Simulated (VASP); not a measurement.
# RbLuS2 (R-3m) in VASP: single point with PBEsol

Aim: the single point of RbLuS2 with PBEsol.

Everything below comes from runs of VASP 6.6.1. Logs are shortened: lines on timing, memory, paths and dates and some standing lists are left out, and cuts for length are marked.

## (1) The cell of the first run

The structure is trigonal, space group R-3m (No. 166). The conventional cell has a = 3.991 Å, b = 3.991 Å, c = 22.838 Å, α = 90.00°, β = 90.00°, γ = 120.00°. Rb (site symmetry -3m) has 6 S at 3.31 Å and 6 Rb at 3.99 Å and 6 Lu at 4.45 Å within 4.5 Å. Within 3.6 Å of Lu (site symmetry -3m) lie 6 S at 2.71 Å. Within 3.7 Å of S (site symmetry 3m) lie 3 Lu at 2.71 Å and 3 Rb at 3.31 Å and 3 S at 3.67 Å.

## (2) Single point, PBEsol

Contents of INCAR:

```
PREC = Accurate
ENCUT = 520
EDIFF = 1E-6
ISMEAR = 0
SIGMA = 0.01
LREAL = False
LASPH = True
NELM = 100
ALGO = Normal
ISIF = 2
LWAVE = False
LCHARG = False
GGA = PS
NBANDS = 31
```

Contents of KPOINTS:

```
Automatic mesh
0
Gamma
  9 9 9
```

Contents of POSCAR:

```
RbLuS2
1.0
    1.9954998884      1.1521022311      7.6126670252
   -1.9954998884      1.1521022311      7.6126670252
    0.0000000000     -2.3042049622      7.6126669496
Rb Lu S
1 1 2
Direct
    1.0000000000      0.0000000000      0.0000000000
    0.5000000000      0.5000000000      0.5000000000
    0.2292711957      0.2292711957      0.2292711957
    0.7707288043      0.7707288043      0.7707288043
```

Potentials or basis: VASP PAW PBE potentials, release 64 (Rb_sv, Lu, S).

Run with:

```console
$ cat potpaw_PBE.64/Rb_sv/POTCAR potpaw_PBE.64/Lu/POTCAR potpaw_PBE.64/S/POTCAR > POTCAR
$ mpirun -np 1 vasp_std > vasp.out
```

OUTCAR:

```text
PREC = Accurate
   ENCUT = 520
   EDIFF = 1E-6
   ISMEAR = 0
   LREAL = False
   LASPH = True
   NELM = 100
   ISIF = 2
   GGA = PS

 ion  position               nearest neighbor table
   1  0.000  0.000  0.000-   4 3.31   4 3.31   3 3.31   3 3.31   4 3.31   3 3.31   2 4.45   2 4.45
                             2 4.45   2 4.45   2 4.45   2 4.45
   2  0.500  0.500  0.500-   3 2.71   3 2.71   4 2.71   4 2.71   3 2.71   4 2.71   1 4.45   1 4.45
                             1 4.45   1 4.45   1 4.45   1 4.45
   3  0.229  0.229  0.229-   2 2.71   2 2.71   2 2.71   1 3.31   1 3.31   1 3.31
   4  0.771  0.771  0.771-   2 2.71   2 2.71   2 2.71   1 3.31   1 3.31   1 3.31

  LATTYP: Found a trigonal (rhomboedric) cell.
 ALAT       =     7.9537449414
 COS(alpha) =     0.8741103311

  Lattice vectors:

 A1 = (   1.9954998884,   1.1521022311,   7.6126670252)
 A2 = (  -1.9954998884,   1.1521022311,   7.6126670252)
 A3 = (   0.0000000000,  -2.3042049622,   7.6126669496)

Analysis of symmetry for initial positions (statically):
=====================================================================
 Subroutine PRICEL returns:
 Original cell was already a primitive cell.

 Routine SETGRP: Setting up the symmetry group for a
 trigonal (rhombohedral) supercell.

 Subroutine GETGRP returns: Found 12 space group operations
 (whereof 12 operations were pure point group operations)
 out of a pool of 12 trial point group operations.

The static configuration has the point symmetry D_3d.

Analysis of symmetry for dynamics (positions and initial velocities):
=====================================================================
 Subroutine PRICEL returns:
 Original cell was already a primitive cell.

 Routine SETGRP: Setting up the symmetry group for a
 trigonal (rhombohedral) supercell.

 Subroutine GETGRP returns: Found 12 space group operations
 (whereof 12 operations were pure point group operations)
 out of a pool of 12 trial point group operations.

The dynamic configuration has the point symmetry D_3d.

 Subroutine INISYM returns: Found 12 space group operations
 (whereof 12 operations are pure point group operations),
 and found     1 'primitive' translations

----------------------------------------------------------------------------------------

                                     Primitive cell

  volume of cell :     105.0101

  direct lattice vectors                    reciprocal lattice vectors
     1.995499888  1.152102231  7.612667025     0.250563782  0.144663066  0.043786673
    -1.995499888  1.152102231  7.612667025    -0.250563782  0.144663066  0.043786673
     0.000000000 -2.304204962  7.612666950     0.000000000 -0.289326135  0.043786663

  length of vectors
     7.953744941  7.953744941  7.953744941     0.292620718  0.292620718  0.292620718

  position of ions in fractional coordinates (direct lattice)
     0.000000000  0.000000000  0.000000000
     0.500000000  0.500000000  0.500000000
     0.229271196  0.229271196  0.229271196
     0.770728804  0.770728804  0.770728804

  ion indices of the primitive-cell ions
   primitive index   ion index
                 1           1
                 2           2
                 3           3
                 4           4

----------------------------------------------------------------------------------------

 KPOINTS: Automatic mesh

Automatic generation of k-mesh.
 Grid dimensions read from file:
 generate k-points for:    9    9    9

 Generating k-lattice:

  Cartesian coordinates                     Fractional coordinates (reciprocal lattice)
     0.027840420  0.016073674  0.004865186     0.111111111  0.000000000  0.000000000
    -0.027840420  0.016073674  0.004865186     0.000000000  0.111111111  0.000000000
     0.000000000 -0.032147348  0.004865185     0.000000000  0.000000000  0.111111111

  Length of vectors
     0.032513413  0.032513413  0.032513413

  Shift w.r.t. Gamma in fractional coordinates (k-lattice)
     0.000000000  0.000000000  0.000000000

 Subroutine IBZKPT returns following result:
 ===========================================

 Found     85 irreducible k-points:

 Following reciprocal coordinates:
            Coordinates               Weight
  0.000000  0.000000  0.000000      1.000000
  0.111111  0.000000  0.000000      6.000000
  0.222222  0.000000  0.000000      6.000000
  0.333333 -0.000000  0.000000      6.000000
  0.444444  0.000000  0.000000      6.000000
  0.111111  0.111111  0.000000      6.000000
[... 16 lines left out ...]
 -0.333333  0.333333  0.000000      6.000000
  0.444444  0.444444  0.000000      6.000000
 [... further k-points ...]
   k-points           NKPTS =     85   k-points in BZ     NKDIM =     85   number of bands    NBANDS=     31
   number of dos      NEDOS =    301   number of ions     NIONS =      4
   total plane-waves  NPLWV = 216000
   dimension x,y,z NGX =    60 NGY =   60 NGZ =   60
   dimension x,y,z NGXF=   120 NGYF=  120 NGZF=  120
   ions per type =               1   1   2
   NGX,Y,Z   is equivalent  to a cutoff of  12.54, 12.54, 12.54 a.u.
   NGXF,Y,Z  is equivalent  to a cutoff of  25.08, 25.08, 25.08 a.u.
 SYSTEM =  unknown system
   PREC   = accura    normal or accurate (medium, high low for compatibility)
   ISTART =      0    job   : 0-new  1-cont  2-samecut
   ICHARG =      2    charge: 1-file 2-atom 10-const
   ISPIN  =      1    spin polarized calculation?
   LNONCOLLINEAR =      F non collinear calculations
   LSORBIT =      F    spin-orbit coupling
   LASPH  =      T    aspherical Exc in radial PAW
   ENCUT  =  520.0 eV  38.22 Ry    6.18 a.u.  14.79 14.79 14.79*2*pi/ulx,y,z
   NELM   =    100;   NELMIN=  2; NELMDL= -5     # of ELM steps
   EDIFF  = 0.1E-05   stopping-criterion for ELM
   LREAL  =      F    real-space projection
   EDIFFG = 0.1E-04   stopping-criterion for IOM
   NSW    =      0    number of steps for IOM
   IBRION =     -1    ionic relax: 0-MD 1-quasi-New 2-CG
   NFREE  =      0    steps in history (QN), initial steepest desc. (CG)
   ISIF   =      2    stress and relaxation
   ISYM   =      2    0-nonsym 1-usesym 2-fastsym
   POTIM  = 0.5000    time-step for ionic-motion
   TEBEG  =    0.0;   TEEND  =   0.0 temperature during run
   PSTRESS=    0.0 pullay stress
   NELECT =      46.0000    total number of electrons
   NUPDOWN=      -1.0000    fix difference up-down
   EMIN   =  10.00;   EMAX   =-10.00  energy-range for DOS
   EFERMI =   0.00;   METHOD = LEGACY
   ISMEAR =     0;   SIGMA  =   0.01  broadening in eV -4-tet -1-fermi 0-gaus
   EFERMI_NEDOS =   21; number of points for ismear=-14 and -15
   IALGO  =     38    algorithm
   IMIX   =      4    mixing-type and parameters
     AMIX     =   0.40;   BMIX     =  1.00
     AMIX_MAG =   1.60;   BMIX_MAG =  1.00
  volume/ion in A,a.u.               =      26.25       177.16
  Fermi-wavevector in a.u.,A,eV,Ry     =   1.243323  2.349539 21.032580  1.545851
  Thomas-Fermi vector in A             =   2.377638
   LORBIT       =      0    0 simple, 1 ext, 2 COOP (PROOUT), +10 PAW based schemes
   GGA     = PS    functional components
   LHFCALC =     F    Hartree Fock is set to
   AEXX    =    0.0000 exact exchange contribution
   IVDW    =     0    specifies the selected vdW correction
   LEPSILON=     F    determine dielectric tensor
   LRPA    =     F    only Hartree local field effects (RPA)
 non-spin polarized calculation
 Gauss-broadening in eV      SIGMA  =   0.01
  energy-cutoff  :      520.00
  volume of cell :      105.01
 maximum number of plane-waves:      2855
   NGX = 29   NGY = 29   NGZ = 29

 number of electron      46.0000007 magnetization

 Free energy of the ion-electron system (eV)
  ---------------------------------------------------
  ext. energy  EPLUGINS =         0.00000000
  ---------------------------------------------------
  free energy    TOTEN  =       -22.10461997 eV

  energy without entropy =      -22.10461997  energy(sigma->0) =      -22.10461997

 E-fermi :   1.7796     XC(G=0):  -9.4040

 val. band max:        1.6967267176   @ k =   0.0000   0.0000   0.0000
 cond. band min:       3.9188851167   @ k =  -0.4444  -0.4444   0.1111
 fundamental gap:      2.2221583991
 Fermi energy:         1.7795816123

 k-point     1 :       0.0000    0.0000    0.0000
  band No.  band energies     occupation
      1     -53.2945      2.00000
      2     -24.3171      2.00000
      3     -24.0291      2.00000
      4     -23.9135      2.00000
      5     -23.9135      2.00000
      6     -10.0167      2.00000
[... 23 lines left out ...]
     30       7.4042      0.00000
     31       8.0972      0.00000

 k-point     2 :       0.1111    0.0000    0.0000
  band No.  band energies     occupation
      1     -53.2942      2.00000
      2     -24.3102      2.00000
      3     -24.0262      2.00000
      4     -23.9277      2.00000
      5     -23.9166      2.00000
      6      -9.9459      2.00000
[... 23 lines left out ...]
     30       7.9398      0.00000
     31       8.3301      0.00000

 k-point     3 :       0.2222    0.0000    0.0000
  band No.  band energies     occupation
      1     -53.2934      2.00000
      2     -24.2925      2.00000
      3     -24.0190      2.00000
      4     -23.9632      2.00000
      5     -23.9244      2.00000
      6      -9.7600      2.00000
[... 23 lines left out ...]
     30       7.7384      0.00000
     31       8.7011      0.00000

 k-point     4 :       0.3333   -0.0000    0.0000
  band No.  band energies     occupation
      1     -53.2925      2.00000
      2     -24.2723      2.00000
      3     -24.0124      2.00000
      4     -24.0014      2.00000
      5     -23.9332      2.00000
      6      -9.6034      2.00000
[... 635 lines left out ...]
     30       8.5904      0.00000
     31       8.9124      0.00000

 k-point    23 :      -0.3333    0.3333    0.0000
  band No.  band energies     occupation
      1     -53.2915      2.00000
      2     -24.2493      2.00000
      3     -24.0014      2.00000
      4     -23.9956      2.00000
      5     -23.9955      2.00000
      6      -9.3147      2.00000
[... 23 lines left out ...]
     30       8.5714      0.00000
     31       8.8584      0.00000

 k-point    24 :       0.4444    0.4444    0.0000
  band No.  band energies     occupation
      1     -53.2919      2.00000
      2     -24.2587      2.00000
      3     -24.0304      2.00000
      4     -24.0042      2.00000
      5     -23.9389      2.00000
      6      -9.5045      2.00000
[... 23 lines left out ...]
     30       8.2529      0.00000
     31       8.7151      0.00000

 [... further k-points ...]

------------------------ aborting loop because EDIFF is reached ----------------------------------------

  FORCE on cell =-STRESS in cart. coord.  units (eV):
  Direction    XX          YY          ZZ          XY          YZ          ZX
  --------------------------------------------------------------------------------------
  -------------------------------------------------------------------------------------
  Total       -1.0953370     -1.0953370     -0.8431792     -0.0000000     -0.0000000      0.0000000
  in kB      -16.7119638    -16.7119638    -12.8646986     -0.0000000     -0.0000001      0.0000000
  external PRESSURE =     -15.4295420 kB  Pullay stress =       0.0000000 kB

 VOLUME and BASIS-vectors are now :
 -----------------------------------------------------------------------------
  energy-cutoff  :      520.00
  volume of cell :      105.01
      direct lattice vectors                 reciprocal lattice vectors
     1.995499888  1.152102231  7.612667025     0.250563782  0.144663066  0.043786673
    -1.995499888  1.152102231  7.612667025    -0.250563782  0.144663066  0.043786673
     0.000000000 -2.304204962  7.612666950     0.000000000 -0.289326135  0.043786663

 POSITION                                       TOTAL-FORCE (eV/Angst)
 -----------------------------------------------------------------------------------
      0.00000      0.00000      0.00000         0.000000      0.000000     -0.000000
      0.00000     -0.00000     11.41900         0.000000     -0.000000      0.000000
      0.00000     -0.00000      5.23610         0.000000     -0.000000      0.021981
      0.00000     -0.00000     17.60191         0.000000      0.000000     -0.021981
 -----------------------------------------------------------------------------------
    total drift:                                0.000000      0.000000      0.000000

  FREE ENERGIE OF THE ION-ELECTRON SYSTEM (eV)
  ---------------------------------------------------
  free  energy   TOTEN  =       -22.1046199685 eV

  energy  without entropy=      -22.1046199685  energy(sigma->0) =      -22.10461997
```

Run time: 16 min. Hardware: 1 thread of AMD EPYC 7R13 (Zen 3), shared host; peak memory 0.62 GiB.

Results:

```yaml
Free_energy: -22.1046 eV
Pressure: -1.5 GPa
Largest_force: 0.022 eV/Å
Band_gap_on_the_k_mesh: 2.22 eV (least direct gap 2.96 eV)
```

Forces in eV/Å, atoms in the order of the input:
```
Rb   0.000  0.000  0.000
Lu   0.000  0.000  0.000
S    0.000  0.000  0.022
S    0.000  0.000 -0.022
```

Levels at points of the mesh, in eV from the valence-band top:
| k point | band 20 | band 21 | band 22 | band 23 | band 24 | band 25 | band 26 | band 27 |
| --- | --- | --- | --- | --- | --- | --- | --- | --- |
| (0.00, 0.00, 0.00) | -1.77 | -0.26 | 0.00 | 0.00 | 3.03 | 3.58 | 3.65 | 3.65 |

Caveat: the PAW data sets were made with another functional, which shifts forces and pressure a little; spin-orbit coupling is left out, which moves the levels of the heavy elements. A hybrid or GW would open this gap; PBEsol tends to underestimate it.
